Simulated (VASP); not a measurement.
# Bi2Se3 (R-3m) in VASP: single point with PBEsol

Aim: the single point of Bi2Se3 with PBEsol.

All numbers are computed with VASP 6.6.1; they aren't measurements. Logs are shortened: lines on timing, memory, paths and dates and some standing lists are left out, and cuts for length are marked.

## (1) The cell of the first run

It takes space group R-3m (No. 166, trigonal). Conventional cell: a = 4.143 Å, b = 4.143 Å, c = 28.636 Å, α = 90.00°, β = 90.00°, γ = 120.00°. Within 3.8 Å of Bi (site symmetry 3m) lie 6 Se at 2.85 to 3.07 Å. Within 3.8 Å of Se (site symmetry 3m) lie 3 Bi at 2.85 Å and 3 Se at 3.52 Å. Within 4.3 Å of Se (site symmetry -3m) lie 6 Bi at 3.07 Å and 12 Se at 4.14 to 4.23 Å.

## (2) Single point, PBEsol

Input file INCAR:

```
SYSTEM = Bi2Se3
  ALGO = Normal
  EDIFF = 1E-6
  ENCUT = 520
  GGA = PS
  ISIF = 2
  ISMEAR = -1
  LASPH = .True.
  LCHARG = .False.
  LREAL = Auto
  LWAVE = .False.
  NBANDS = 85
  NELM = 60
  PREC = Accurate
  SIGMA = 0.02
```

Input file KPOINTS:

```
k-points
0
Gamma
  4 4 4
  0 0 0
```

Input file POSCAR:

```
Bi2Se3
1.0
   -2.0715000000      1.1959810826      9.5453333333
    6.2145000000     -3.5879432479      0.0000000000
    6.2145000000      3.5879432479      0.0000000000
Bi Se
6 9
Direct
    0.7976000000      0.5992000000      0.0000000000
    0.7976000000      0.9325333333      0.3333333333
    0.7976000000      0.2658666667      0.6666666667
    0.2024000000      0.4008000000      0.0000000000
    0.2024000000      0.7341333333      0.3333333333
    0.2024000000      0.0674666667      0.6666666667
    0.3649000000      0.7883000000      0.0000000000
    0.3649000000      0.1216333333      0.3333333333
    0.3649000000      0.4549666667      0.6666666667
    0.6351000000      0.2117000000      0.0000000000
    0.6351000000      0.5450333333      0.3333333333
    0.6351000000      0.8783666667      0.6666666667
    0.0000000000      0.0000000000      0.0000000000
    0.0000000000      0.3333333333      0.3333333333
    0.0000000000      0.6666666667      0.6666666667
```

Potentials or basis: VASP PAW PBE potentials, release 64 (Bi_d, Se).

On the command line:

```bash
$ cat potpaw_PBE.64/Bi_d/POTCAR potpaw_PBE.64/Se/POTCAR > POTCAR
$ mpirun -np 1 vasp_std > vasp.out
```

OUTCAR:

```text
SYSTEM = Bi2Se3
   EDIFF = 1E-6
   ENCUT = 520
   GGA = PS
   ISIF = 2
   ISMEAR = -1
   LASPH = .True.
   LREAL = Auto
   NELM = 60
   PREC = Accurate

 ion  position               nearest neighbor table
   1  0.798  0.599  0.000-  11 2.85  10 2.85  12 2.85  15 3.07  13 3.07  14 3.07
   2  0.798  0.933  0.333-  11 2.85  10 2.85  12 2.85  13 3.07  14 3.07  15 3.07
   3  0.798  0.266  0.667-  10 2.85  12 2.85  11 2.85  15 3.07  13 3.07  14 3.07
   4  0.202  0.401  0.000-   9 2.85   7 2.85   8 2.85  14 3.07  13 3.07  15 3.07
   5  0.202  0.734  0.333-   7 2.85   8 2.85   9 2.85  14 3.07  13 3.07  15 3.07
   6  0.202  0.067  0.667-   9 2.85   7 2.85   8 2.85  13 3.07  15 3.07  14 3.07
   7  0.365  0.788  0.000-   5 2.85   4 2.85   6 2.85
   8  0.365  0.122  0.333-   5 2.85   4 2.85   6 2.85
   9  0.365  0.455  0.667-   4 2.85   6 2.85   5 2.85
  10  0.635  0.212  0.000-   3 2.85   1 2.85   2 2.85
  11  0.635  0.545  0.333-   1 2.85   2 2.85   3 2.85
  12  0.635  0.878  0.667-   3 2.85   1 2.85   2 2.85
  13  0.000  0.000  0.000-   2 3.07   6 3.07   4 3.07   1 3.07   5 3.07   3 3.07
  14  0.000  0.333  0.333-   4 3.07   2 3.07   5 3.07   1 3.07   6 3.07   3 3.07
  15  0.000  0.667  0.667-   1 3.07   6 3.07   3 3.07   4 3.07   2 3.07   5 3.07

  LATTYP: Found a base centered monoclinic cell.
 ALAT       =     7.1758864958
 B/A-ratio  =     1.7320508076
 C/A-ratio  =     1.3713247979
 COS(beta)  =    -0.2430739485

  Lattice vectors:

 A1 = (   0.0000000000,  -7.1758864958,   0.0000000000)
 A2 = (   6.2145000000,   3.5879432479,   0.0000000000)
 A3 = (  -2.0715000000,   1.1959810826,   9.5453333333)

Analysis of symmetry for initial positions (statically):
=====================================================================
 Subroutine PRICEL returns following result:

  LATTYP: Found a trigonal (rhomboedric) cell.
 ALAT       =     9.8404710988
 COS(alpha) =     0.9113725833

  Lattice vectors:

 A1 = (   2.0715000008,   1.1959810826,   9.5453333333)
 A2 = (  -2.0715000000,   1.1959810826,   9.5453333333)
 A3 = (   0.0000000017,  -2.3919621653,   9.5453333333)

   3 primitive cells build up your supercell.

 Routine SETGRP: Setting up the symmetry group for a
 base centered monoclinic supercell.

 Subroutine GETGRP returns: Found  4 space group operations
 (whereof  4 operations were pure point group operations)
 out of a pool of  4 trial point group operations.

The static configuration has the point symmetry C_2h.

[... 142 lines left out ...]
   EFERMI =   0.00;   METHOD = LEGACY
   ISMEAR =    -1;   SIGMA  =   0.02  broadening in eV -4-tet -1-fermi 0-gaus
   EFERMI_NEDOS =   21; number of points for ismear=-14 and -15
   IALGO  =     38    algorithm
   IMIX   =      4    mixing-type and parameters
     AMIX     =   0.40;   BMIX     =  1.00
     AMIX_MAG =   1.60;   BMIX_MAG =  1.00
  volume/ion in A,a.u.               =      28.38       191.50
  Fermi-wavevector in a.u.,A,eV,Ry     =   1.140700  2.155610 17.703848  1.301196
  Thomas-Fermi vector in A             =   2.277401
   LORBIT       =      0    0 simple, 1 ext, 2 COOP (PROOUT), +10 PAW based schemes
   GGA     = PS    functional components
   LHFCALC =     F    Hartree Fock is set to
   AEXX    =    0.0000 exact exchange contribution
   IVDW    =     0    specifies the selected vdW correction
   LEPSILON=     F    determine dielectric tensor
   LRPA    =     F    only Hartree local field effects (RPA)
 non-spin polarized calculation
  energy-cutoff  :      520.00
  volume of cell :      425.67
 maximum number of plane-waves:     11485
 NGX is ok and might be reduce to    80
   NGX = 37   NGY = 27   NGZ = 27

 number of electron     143.9999972 magnetization

 Free energy of the ion-electron system (eV)
  ---------------------------------------------------
  ext. energy  EPLUGINS =         0.00000000
  ---------------------------------------------------
  free energy    TOTEN  =       -66.15321688 eV

  energy without entropy =      -66.15302901  energy(sigma->0) =      -66.15312294

 E-fermi :   4.8949     XC(G=0):  -9.6809

 val. band max:        4.8282665572   @ k =   0.0000   0.0000   0.0000
 cond. band min:       4.9614489015   @ k =   0.0000   0.0000   0.0000
 fundamental gap:      0.1331823443
 Fermi energy:         4.8948578225

 k-point     1 :       0.0000    0.0000    0.0000
  band No.  band energies     occupation
      1     -18.2107      2.00000
      2     -18.2107      2.00000
      3     -18.2107      2.00000
      4     -18.2107      2.00000
      5     -18.2059      2.00000
      6     -18.2059      2.00000
[... 2077 lines left out ...]
     83       7.7264      0.00000
     84       7.9542      0.00000
 [bands above 84 left out]

------------------------ aborting loop because EDIFF is reached ----------------------------------------

  FORCE on cell =-STRESS in cart. coord.  units (eV):
  Direction    XX          YY          ZZ          XY          YZ          ZX
  --------------------------------------------------------------------------------------
  -------------------------------------------------------------------------------------
  Total       -0.7819298     -0.7890498     -0.6270800     -0.0061661      0.0233319     -0.0404119
  in kB       -2.9431031     -2.9699021     -2.3602645     -0.0232086      0.0878187     -0.1521062
  external PRESSURE =      -2.7577566 kB  Pullay stress =       0.0000000 kB

 VOLUME and BASIS-vectors are now :
 -----------------------------------------------------------------------------
  energy-cutoff  :      520.00
  volume of cell :      425.67
      direct lattice vectors                 reciprocal lattice vectors
    -2.071500000  1.195981083  9.545333333     0.000000000  0.000000000  0.104763235
     6.214500000 -3.587943248  0.000000000     0.080456996 -0.139355604  0.034921078
     6.214500000  3.587943248  0.000000000     0.080456996  0.139355604  0.000000000

 POSITION                                       TOTAL-FORCE (eV/Angst)
 -----------------------------------------------------------------------------------
      2.07150     -1.19598      7.61336         0.007745     -0.004471      0.164112
      6.21450     -1.19598      7.61336         0.007745     -0.004471      0.164112
      4.14300      2.39196      7.61336         0.007745     -0.004471      0.164112
      2.07150     -1.19598      1.93198        -0.007745      0.004471     -0.164112
      6.21450     -1.19598      1.93198        -0.007745      0.004471     -0.164112
      4.14300      2.39196      1.93198        -0.007745      0.004471     -0.164112
      4.14300     -2.39196      3.48309         0.001095     -0.000632      0.074920
      2.07150      1.19598      3.48309         0.001095     -0.000632      0.074920
      6.21450      1.19598      3.48309         0.001095     -0.000632      0.074920
      0.00000     -0.00000      6.06224        -0.001095      0.000632     -0.074920
      4.14300     -0.00000      6.06224        -0.001095      0.000632     -0.074920
      8.28600     -0.00000      6.06224        -0.001095      0.000632     -0.074920
      0.00000      0.00000      0.00000        -0.000000      0.000000      0.000000
      4.14300      0.00000      0.00000        -0.000000      0.000000      0.000000
      8.28600      0.00000      0.00000        -0.000000      0.000000      0.000000
 -----------------------------------------------------------------------------------
    total drift:                                0.000000      0.000000      0.000000

  FREE ENERGIE OF THE ION-ELECTRON SYSTEM (eV)
  ---------------------------------------------------
  free  energy   TOTEN  =       -66.1532168756 eV

  energy  without entropy=      -66.1530290103  energy(sigma->0) =      -66.15312294
```

stdout:

```text
POSCAR found type information on POSCAR BiSe
 POSCAR found :  2 types and      15 ions
 scaLAPACK will be used
 -----------------------------------------------------------------------------
|                                                                             |
|                                                                             |
|     You enforced a specific xc type in the INCAR file but a different       |
|     I HOPE YOU KNOW WHAT YOU ARE DOING!                                     |
|                                                                             |
 -----------------------------------------------------------------------------

 LDA part: xc-table for (Slater+PW92), standard interpolation
 POSCAR, INCAR and KPOINTS ok, starting setup
 FFT: planning ... GRIDC
 FFT: planning ... GRID_SOFT
 FFT: planning ... GRID
 WAVECAR not read
 entering main loop
```

Run time: 14 min. Hardware: 1 thread of Intel Xeon 6975P-C (Granite Rapids), shared host; peak memory 0.82 GiB.

What came out:

* Free energy: -66.1532 eV
* Pressure: -0.3 GPa
* Largest force: 0.164 eV/Å
* Band gap on the k mesh: 0.13 eV

Forces on the atoms (eV/Å):
```
Bi   0.008 -0.004  0.164
Bi   0.008 -0.004  0.164
Bi   0.008 -0.004  0.164
Bi  -0.008  0.004 -0.164
Bi  -0.008  0.004 -0.164
Bi  -0.008  0.004 -0.164
Se   0.001 -0.001  0.075
Se   0.001 -0.001  0.075
Se   0.001 -0.001  0.075
Se  -0.001  0.001 -0.075
Se  -0.001  0.001 -0.075
Se  -0.001  0.001 -0.075
Se   0.000  0.000  0.000
Se   0.000  0.000  0.000
Se   0.000  0.000  0.000
```

Caveat: the PAW data sets were made with another functional, which shifts forces and pressure a little; spin-orbit coupling is left out, which moves the levels of the heavy elements. A k mesh can miss the band edges.
